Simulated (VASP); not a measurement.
# Sr2H3I (P1) in VASP: notebook

The runs below take Sr2H3I through single point, with PBEsol.

Everything below comes from runs of VASP 6.6.1. Logs are shortened: lines on timing, memory, paths and dates and some standing lists are left out, and cuts for length are marked.

## 1. The cell of the first run

The typed cell holds 18 atoms: a = 7.536 Å, b = 7.536 Å, c = 7.879 Å, α = 90.00°, β = 90.00°, γ = 120.00°.

## 2. Single point, PBEsol

Contents of INCAR:

```
SYSTEM = Sr2H3I
ALGO = Normal ; EDIFF = 1E-6
ENCUT = 520 ; GGA = PS
ISIF = 2 ; ISMEAR = -1
LASPH = .True. ; LCHARG = .False.
LREAL = Auto ; LWAVE = .False.
NBANDS = 60 ; NELM = 80
PREC = Accurate ; SIGMA = 0.2241
```

Contents of KPOINTS:

```
Automatic mesh
0
Gamma
  2 2 2
  0.5 0.5 0.5
```

Contents of POSCAR:

```
Sr2H3I
1.0
    6.5263520000     -3.7679910000      0.0000000000
    0.0000000000      7.5359820000      0.0000000000
    0.0000000000      0.0000000000      7.8786260000
Sr H I
6 9 3
Direct
    0.3433686997      0.3245306544      0.6727524571
    0.0033700297      0.6806192267      0.6996772026
    0.6524504041      1.0010119784      0.6538775924
    0.0118514907      0.3368814191      0.3259588664
    0.6606565199      0.6705512063      0.3311441614
    0.3410807446      1.0050596161      0.3248443320
    0.0984545424      0.1408182543      0.4570725911
    0.7449973584      0.3630516025      0.5796956221
    0.3571483732      0.6095477479      0.5476558984
    0.3756928833      0.3999118367      0.3094363154
    0.0087050162      0.6668307359      0.3217382066
    0.7016926148      0.9907871937      0.3549422196
    0.0007117299      0.3636125713      0.7330219762
    0.7588001689      0.7768975838      0.6091211843
    0.3221542448      0.9560288619      0.6358433564
    0.0013684521      0.0008520874      0.0073305929
    0.6689775544      0.3308089648      0.0163888983
    0.3294235432      0.6645098072     -0.0136652000
```

Potentials or basis: VASP PAW PBE potentials, release 64 (Sr_sv, H, I).

Command:

```
> cat potpaw_PBE.64/Sr_sv/POTCAR potpaw_PBE.64/H/POTCAR potpaw_PBE.64/I/POTCAR > POTCAR
> mpirun -np 1 vasp_std > vasp.out
```

OUTCAR:

```text
SYSTEM = Sr2H3I
   EDIFF = 1E-6
   ENCUT = 520
   GGA = PS
   ISIF = 2
   ISMEAR = -1
   LASPH = .True.
   LREAL = Auto
   NELM = 80
   PREC = Accurate

 ion  position               nearest neighbor table
   1  0.343  0.325  0.673-   9 2.32   7 2.38  15 2.72  13 2.78  10 2.90   8 2.98  18 3.60  17 3.64
                            16 3.64   6 3.64   5 3.68   4 3.73   3 4.13   2 4.21   2 4.32   3 4.42
   2  0.003  0.681  0.700-  15 2.31  13 2.39   8 2.40  14 2.40  11 2.98  18 3.38  16 3.43  17 3.59
                             5 3.86   6 3.87   4 3.94   1 4.21   3 4.25   1 4.32   3 4.40   3 4.45
   3  0.652  0.001  0.654-  14 2.23  15 2.34  12 2.39   8 2.52  13 2.75   9 2.79   6 3.51   5 3.58
                            18 3.61   4 3.68  17 3.75  16 3.83   1 4.13   2 4.25   2 4.40   1 4.42
   4  0.012  0.337  0.326-   7 2.15  12 2.49  11 2.50  10 2.54   8 2.91   9 2.95  17 3.54  16 3.54
                            18 3.62   3 3.68   1 3.73   2 3.94   5 4.24   6 4.31   5 4.35   6 4.36
   5  0.661  0.671  0.331-  10 2.10  12 2.28  14 2.32  11 2.64   9 2.70   3 3.58  17 3.59  16 3.59
                            18 3.67   1 3.68   2 3.86   4 4.24   6 4.27   6 4.34   4 4.35   6 4.44
   6  0.341  0.005  0.325-  15 2.47  11 2.53   7 2.71  12 2.78  10 2.86  17 3.46   3 3.51  16 3.57
                             1 3.64  18 3.67   2 3.87   5 4.27   4 4.31   5 4.34   4 4.36   4 4.38
   7  0.098  0.141  0.457-   4 2.15   1 2.38   6 2.71
   8  0.745  0.363  0.580-   2 2.40   3 2.52   4 2.91   1 2.98
   9  0.357  0.610  0.548-   1 2.32   5 2.70   3 2.79   4 2.95
  10  0.376  0.400  0.309-   5 2.10   4 2.54   6 2.86   1 2.90
  11  0.009  0.667  0.322-   4 2.50   6 2.53   5 2.64   2 2.98
  12  0.702  0.991  0.355-   5 2.28   3 2.39   4 2.49   6 2.78
  13  0.001  0.364  0.733-   2 2.39   3 2.75   1 2.78
  14  0.759  0.777  0.609-   3 2.23   5 2.32   2 2.40
  15  0.322  0.956  0.636-   2 2.31   3 2.34   6 2.47   1 2.72
  16  0.001  0.001  0.007-   2 3.43   4 3.54   6 3.57   5 3.59   1 3.64   3 3.83
  17  0.669  0.331  0.016-   6 3.46   4 3.54   5 3.59   2 3.59   1 3.64   3 3.75
  18  0.329  0.665  0.986-   2 3.38   1 3.60   3 3.61   4 3.62   6 3.67   5 3.67

  LATTYP: Found a hexagonal cell.
 ALAT       =     7.5359821260
 C/A-ratio  =     1.0454677132

  Lattice vectors:

 A1 = (   6.5263520000,  -3.7679910000,   0.0000000000)
 A2 = (   0.0000000000,   7.5359820000,   0.0000000000)
 A3 = (   0.0000000000,   0.0000000000,   7.8786260000)

Analysis of symmetry for initial positions (statically):
=====================================================================
 Subroutine PRICEL returns:
 Original cell was already a primitive cell.

 Routine SETGRP: Setting up the symmetry group for a
 hexagonal supercell.

 Subroutine GETGRP returns: Found  1 space group operations
 (whereof  1 operations were pure point group operations)
 out of a pool of 24 trial point group operations.

The static configuration has the point symmetry C_1 .

Analysis of symmetry for dynamics (positions and initial velocities):
=====================================================================
 Subroutine PRICEL returns:
 Original cell was already a primitive cell.

 Routine SETGRP: Setting up the symmetry group for a
 hexagonal supercell.

 Subroutine GETGRP returns: Found  1 space group operations
 (whereof  1 operations were pure point group operations)
 out of a pool of 24 trial point group operations.

The dynamic configuration has the point symmetry C_1 .

 Subroutine INISYM returns: Found  1 space group operations
 (whereof  1 operations are pure point group operations),
 and found     1 'primitive' translations

----------------------------------------------------------------------------------------

                                     Primitive cell

  volume of cell :     387.4903

  direct lattice vectors                    reciprocal lattice vectors
     6.526352000 -3.767991000  0.000000000     0.153224956  0.000000000  0.000000000
     0.000000000  7.535982000  0.000000000     0.076612478  0.132696708  0.000000000
     0.000000000  0.000000000  7.878626000     0.000000000  0.000000000  0.126925685

  length of vectors
     7.535982126  7.535982000  7.878626000     0.153224956  0.153224959  0.126925685

  position of ions in fractional coordinates (direct lattice)
     0.343368700  0.324530654  0.672752457
     0.003370030  0.680619227  0.699677203
     0.652450404  0.001011978  0.653877592
     0.011851491  0.336881419  0.325958866
     0.660656520  0.670551206  0.331144161
     0.341080745  0.005059616  0.324844332
[... 10 lines left out ...]
     0.668977554  0.330808965  0.016388898
     0.329423543  0.664509807  0.986334800

  ion indices of the primitive-cell ions
   primitive index   ion index
                 1           1
                 2           2
                 3           3
                 4           4
                 5           5
                 6           6
[... 10 lines left out ...]
                17          17
                18          18

----------------------------------------------------------------------------------------

 KPOINTS: Automatic mesh

Automatic generation of k-mesh.
 Grid dimensions read from file:
 generate k-points for:    2    2    2

 Generating k-lattice:

  Cartesian coordinates                     Fractional coordinates (reciprocal lattice)
     0.076612478  0.000000000  0.000000000     0.500000000  0.000000000  0.000000000
     0.038306239  0.066348354  0.000000000     0.000000000  0.500000000  0.000000000
     0.000000000  0.000000000  0.063462842     0.000000000  0.000000000  0.500000000

  Length of vectors
     0.076612478  0.076612479  0.063462842

  Shift w.r.t. Gamma in fractional coordinates (k-lattice)
     0.500000000  0.500000000  0.500000000

 Subroutine IBZKPT returns following result:
 ===========================================

 Found     12 irreducible k-points:

 Following reciprocal coordinates:
            Coordinates               Weight
  0.250000  0.250000  0.250000      2.000000
 -0.250000  0.500000  0.250000      2.000000
  0.500000  0.250000  0.250000      2.000000
 -0.250000 -0.250000  0.250000      2.000000
  0.250000  0.500000  0.250000      2.000000
  0.500000 -0.250000  0.250000      2.000000
 -0.250000  0.250000  0.250000      2.000000
 -0.250000  0.000000  0.250000      2.000000
 -0.000000 -0.250000  0.250000      2.000000
  0.250000 -0.250000  0.250000      2.000000
  0.250000  0.000000  0.250000      2.000000
  0.000000  0.250000  0.250000      2.000000
   k-points           NKPTS =     12   k-points in BZ     NKDIM =     12   number of bands    NBANDS=     60
   number of dos      NEDOS =    301   number of ions     NIONS =     18
   total plane-waves  NPLWV = 188160
   dimension x,y,z NGX =    56 NGY =   56 NGZ =   60
   dimension x,y,z NGXF=   112 NGYF=  112 NGZF=  120
   ions per type =               6   9   3
   NGX,Y,Z   is equivalent  to a cutoff of  12.35, 12.35, 12.66 a.u.
   NGXF,Y,Z  is equivalent  to a cutoff of  24.71, 24.71, 25.32 a.u.
 SYSTEM =  Sr2H3I
   PREC   = accura    normal or accurate (medium, high low for compatibility)
   ISTART =      0    job   : 0-new  1-cont  2-samecut
   ICHARG =      2    charge: 1-file 2-atom 10-const
   ISPIN  =      1    spin polarized calculation?
   LNONCOLLINEAR =      F non collinear calculations
   LSORBIT =      F    spin-orbit coupling
   LASPH  =      T    aspherical Exc in radial PAW
   ENCUT  =  520.0 eV  38.22 Ry    6.18 a.u.  14.01 14.01 14.65*2*pi/ulx,y,z
   NELM   =     80;   NELMIN=  2; NELMDL= -5     # of ELM steps
   EDIFF  = 0.1E-05   stopping-criterion for ELM
   LREAL  =      T    real-space projection
   EDIFFG = 0.1E-04   stopping-criterion for IOM
   NSW    =      0    number of steps for IOM
   IBRION =     -1    ionic relax: 0-MD 1-quasi-New 2-CG
   NFREE  =      0    steps in history (QN), initial steepest desc. (CG)
   ISIF   =      2    stress and relaxation
   ISYM   =      2    0-nonsym 1-usesym 2-fastsym
   POTIM  = 0.5000    time-step for ionic-motion
   TEBEG  =    0.0;   TEEND  =   0.0 temperature during run
   PSTRESS=    0.0 pullay stress
   NELECT =      90.0000    total number of electrons
   NUPDOWN=      -1.0000    fix difference up-down
   EMIN   =  10.00;   EMAX   =-10.00  energy-range for DOS
   EFERMI =   0.00;   METHOD = LEGACY
   ISMEAR =    -1;   SIGMA  =   0.22  broadening in eV -4-tet -1-fermi 0-gaus
   EFERMI_NEDOS =   21; number of points for ismear=-14 and -15
   IALGO  =     38    algorithm
   IMIX   =      4    mixing-type and parameters
     AMIX     =   0.40;   BMIX     =  1.00
     AMIX_MAG =   1.60;   BMIX_MAG =  1.00
  volume/ion in A,a.u.               =      21.53       145.27
  Fermi-wavevector in a.u.,A,eV,Ry     =   1.006318  1.901666 13.778302  1.012677
  Thomas-Fermi vector in A             =   2.139053
   LORBIT       =      0    0 simple, 1 ext, 2 COOP (PROOUT), +10 PAW based schemes
   GGA     = PS    functional components
   LHFCALC =     F    Hartree Fock is set to
   AEXX    =    0.0000 exact exchange contribution
   IVDW    =     0    specifies the selected vdW correction
   LEPSILON=     F    determine dielectric tensor
   LRPA    =     F    only Hartree local field effects (RPA)
 non-spin polarized calculation
  energy-cutoff  :      520.00
  volume of cell :      387.49
 maximum number of plane-waves:     10451
   NGX = 29   NGY = 29   NGZ = 29

 number of electron      89.9999997 magnetization

 Free energy of the ion-electron system (eV)
  ---------------------------------------------------
  ext. energy  EPLUGINS =         0.00000000
  ---------------------------------------------------
  free energy    TOTEN  =       -59.01831475 eV

  energy without entropy =      -58.99713992  energy(sigma->0) =      -59.00772734

 E-fermi :   2.9016     XC(G=0):  -8.5645

 val. band max:        1.7571777768   @ k =  -0.2500   0.2500   0.2500
 cond. band min:       4.2517957878   @ k =  -0.2500   0.2500   0.2500
 fundamental gap:      2.4946180111
 Fermi energy:         2.9015573633

 k-point     1 :       0.2500    0.2500    0.2500
  band No.  band energies     occupation
      1     -33.3482      2.00000
      2     -32.9835      2.00000
      3     -32.6371      2.00000
      4     -32.6026      2.00000
      5     -32.5531      2.00000
      6     -32.3651      2.00000
[... 49 lines left out ...]
     56       6.0874      0.00000
     57       6.1631      0.00000

 k-point     2 :      -0.2500    0.5000    0.2500
  band No.  band energies     occupation
      1     -33.3482      2.00000
      2     -32.9835      2.00000
      3     -32.6371      2.00000
      4     -32.6026      2.00000
      5     -32.5531      2.00000
      6     -32.3651      2.00000
[... 49 lines left out ...]
     56       5.7826      0.00001
     57       5.9115      0.00000

 k-point     3 :       0.5000    0.2500    0.2500
  band No.  band energies     occupation
      1     -33.3482      2.00000
      2     -32.9835      2.00000
      3     -32.6372      2.00000
      4     -32.6025      2.00000
      5     -32.5532      2.00000
      6     -32.3651      2.00000
[... 473 lines left out ...]
  band No.  band energies     occupation
      1     -33.3483      2.00000
      2     -32.9835      2.00000
      3     -32.6372      2.00000
      4     -32.6025      2.00000
      5     -32.5530      2.00000
      6     -32.3651      2.00000
[... 49 lines left out ...]
     56       5.8806      0.00000
     57       6.0305      0.00000

 k-point    12 :       0.0000    0.2500    0.2500
  band No.  band energies     occupation
      1     -33.3483      2.00000
      2     -32.9835      2.00000
      3     -32.6371      2.00000
      4     -32.6027      2.00000
      5     -32.5530      2.00000
      6     -32.3651      2.00000
[... 49 lines left out ...]
     56       5.9096      0.00000
     57       6.0923      0.00000
 [bands above 57 left out]

------------------------ aborting loop because EDIFF is reached ----------------------------------------

  FORCE on cell =-STRESS in cart. coord.  units (eV):
  Direction    XX          YY          ZZ          XY          YZ          ZX
  --------------------------------------------------------------------------------------
  -------------------------------------------------------------------------------------
  Total       -3.6465256     -3.3880726     -4.4874719      1.4465869     -1.3004198      0.5397504
  in kB      -15.0774889    -14.0088492    -18.5545958      5.9812821     -5.3769169      2.2317355
  external PRESSURE =     -15.8803113 kB  Pullay stress =       0.0000000 kB

 VOLUME and BASIS-vectors are now :
 -----------------------------------------------------------------------------
  energy-cutoff  :      520.00
  volume of cell :      387.49
      direct lattice vectors                 reciprocal lattice vectors
     6.526352000 -3.767991000  0.000000000     0.153224956  0.000000000  0.000000000
     0.000000000  7.535982000  0.000000000     0.076612478  0.132696708  0.000000000
     0.000000000  0.000000000  7.878626000     0.000000000  0.000000000  0.126925685

 POSITION                                       TOTAL-FORCE (eV/Angst)
 -----------------------------------------------------------------------------------
      2.24095      1.15185      5.30037        -0.325205      0.372405      0.726900
      0.02199      5.11644      5.51250        -0.119087     -0.636117      0.360236
      4.25812     -2.45080      5.15166         0.653133      0.167820      1.587420
      0.07735      2.49408      2.56811         0.288396      0.626353     -0.629901
      4.31168      2.56391      2.60896         1.031094     -0.107111     -0.881517
      2.22601     -1.24706      2.55933        -0.466144      0.377897     -1.042283
[... 10 lines left out ...]
      4.36598     -0.02773      0.12912        -0.078705     -0.008580     -0.026043
      2.14993      3.76647      7.77096         0.269579      0.081830      0.296295
 -----------------------------------------------------------------------------------
    total drift:                               -0.006225     -0.001766      0.000778

  FREE ENERGIE OF THE ION-ELECTRON SYSTEM (eV)
  ---------------------------------------------------
  free  energy   TOTEN  =       -59.0183147492 eV

  energy  without entropy=      -58.9971399248  energy(sigma->0) =      -59.00772734
```

Wall time 7.4 min (1 thread of Intel Xeon Platinum 8488C (Sapphire Rapids), shared host); peak memory 0.53 GiB.

Results:

```
Free energy            : -59.0183 eV
Pressure               : -1.6 GPa
Largest force          : 1.725 eV/Å
Band gap on the k mesh : 2.49 eV
```

Forces in eV/Å, atoms in the order of the input:
```
Sr  -0.325  0.372  0.727
Sr  -0.119 -0.636  0.360
Sr   0.653  0.168  1.587
Sr   0.288  0.626 -0.630
Sr   1.031 -0.107 -0.882
Sr  -0.466  0.378 -1.042
H    0.069 -1.064  0.567
H   -0.790  0.116 -0.673
H    0.149  0.602 -0.438
H   -0.760 -0.906  0.343
H    0.145  0.201  0.637
H   -0.414  0.730  0.132
H    0.092 -0.503 -0.664
H   -0.037 -0.644  0.121
H    0.204  0.587 -0.402
I    0.088  0.005 -0.014
I   -0.079 -0.009 -0.026
I    0.270  0.082  0.296
```

Caveat: the atoms stand as in a frame of molecular dynamics; the PAW data sets were made with another functional, which shifts forces and pressure a little; spin-orbit coupling is left out, which moves the levels of the heavy elements; a shifted mesh leaves out Γ, where band edges can lie. A k mesh can miss the band edges.

[end of part 1 of 2]
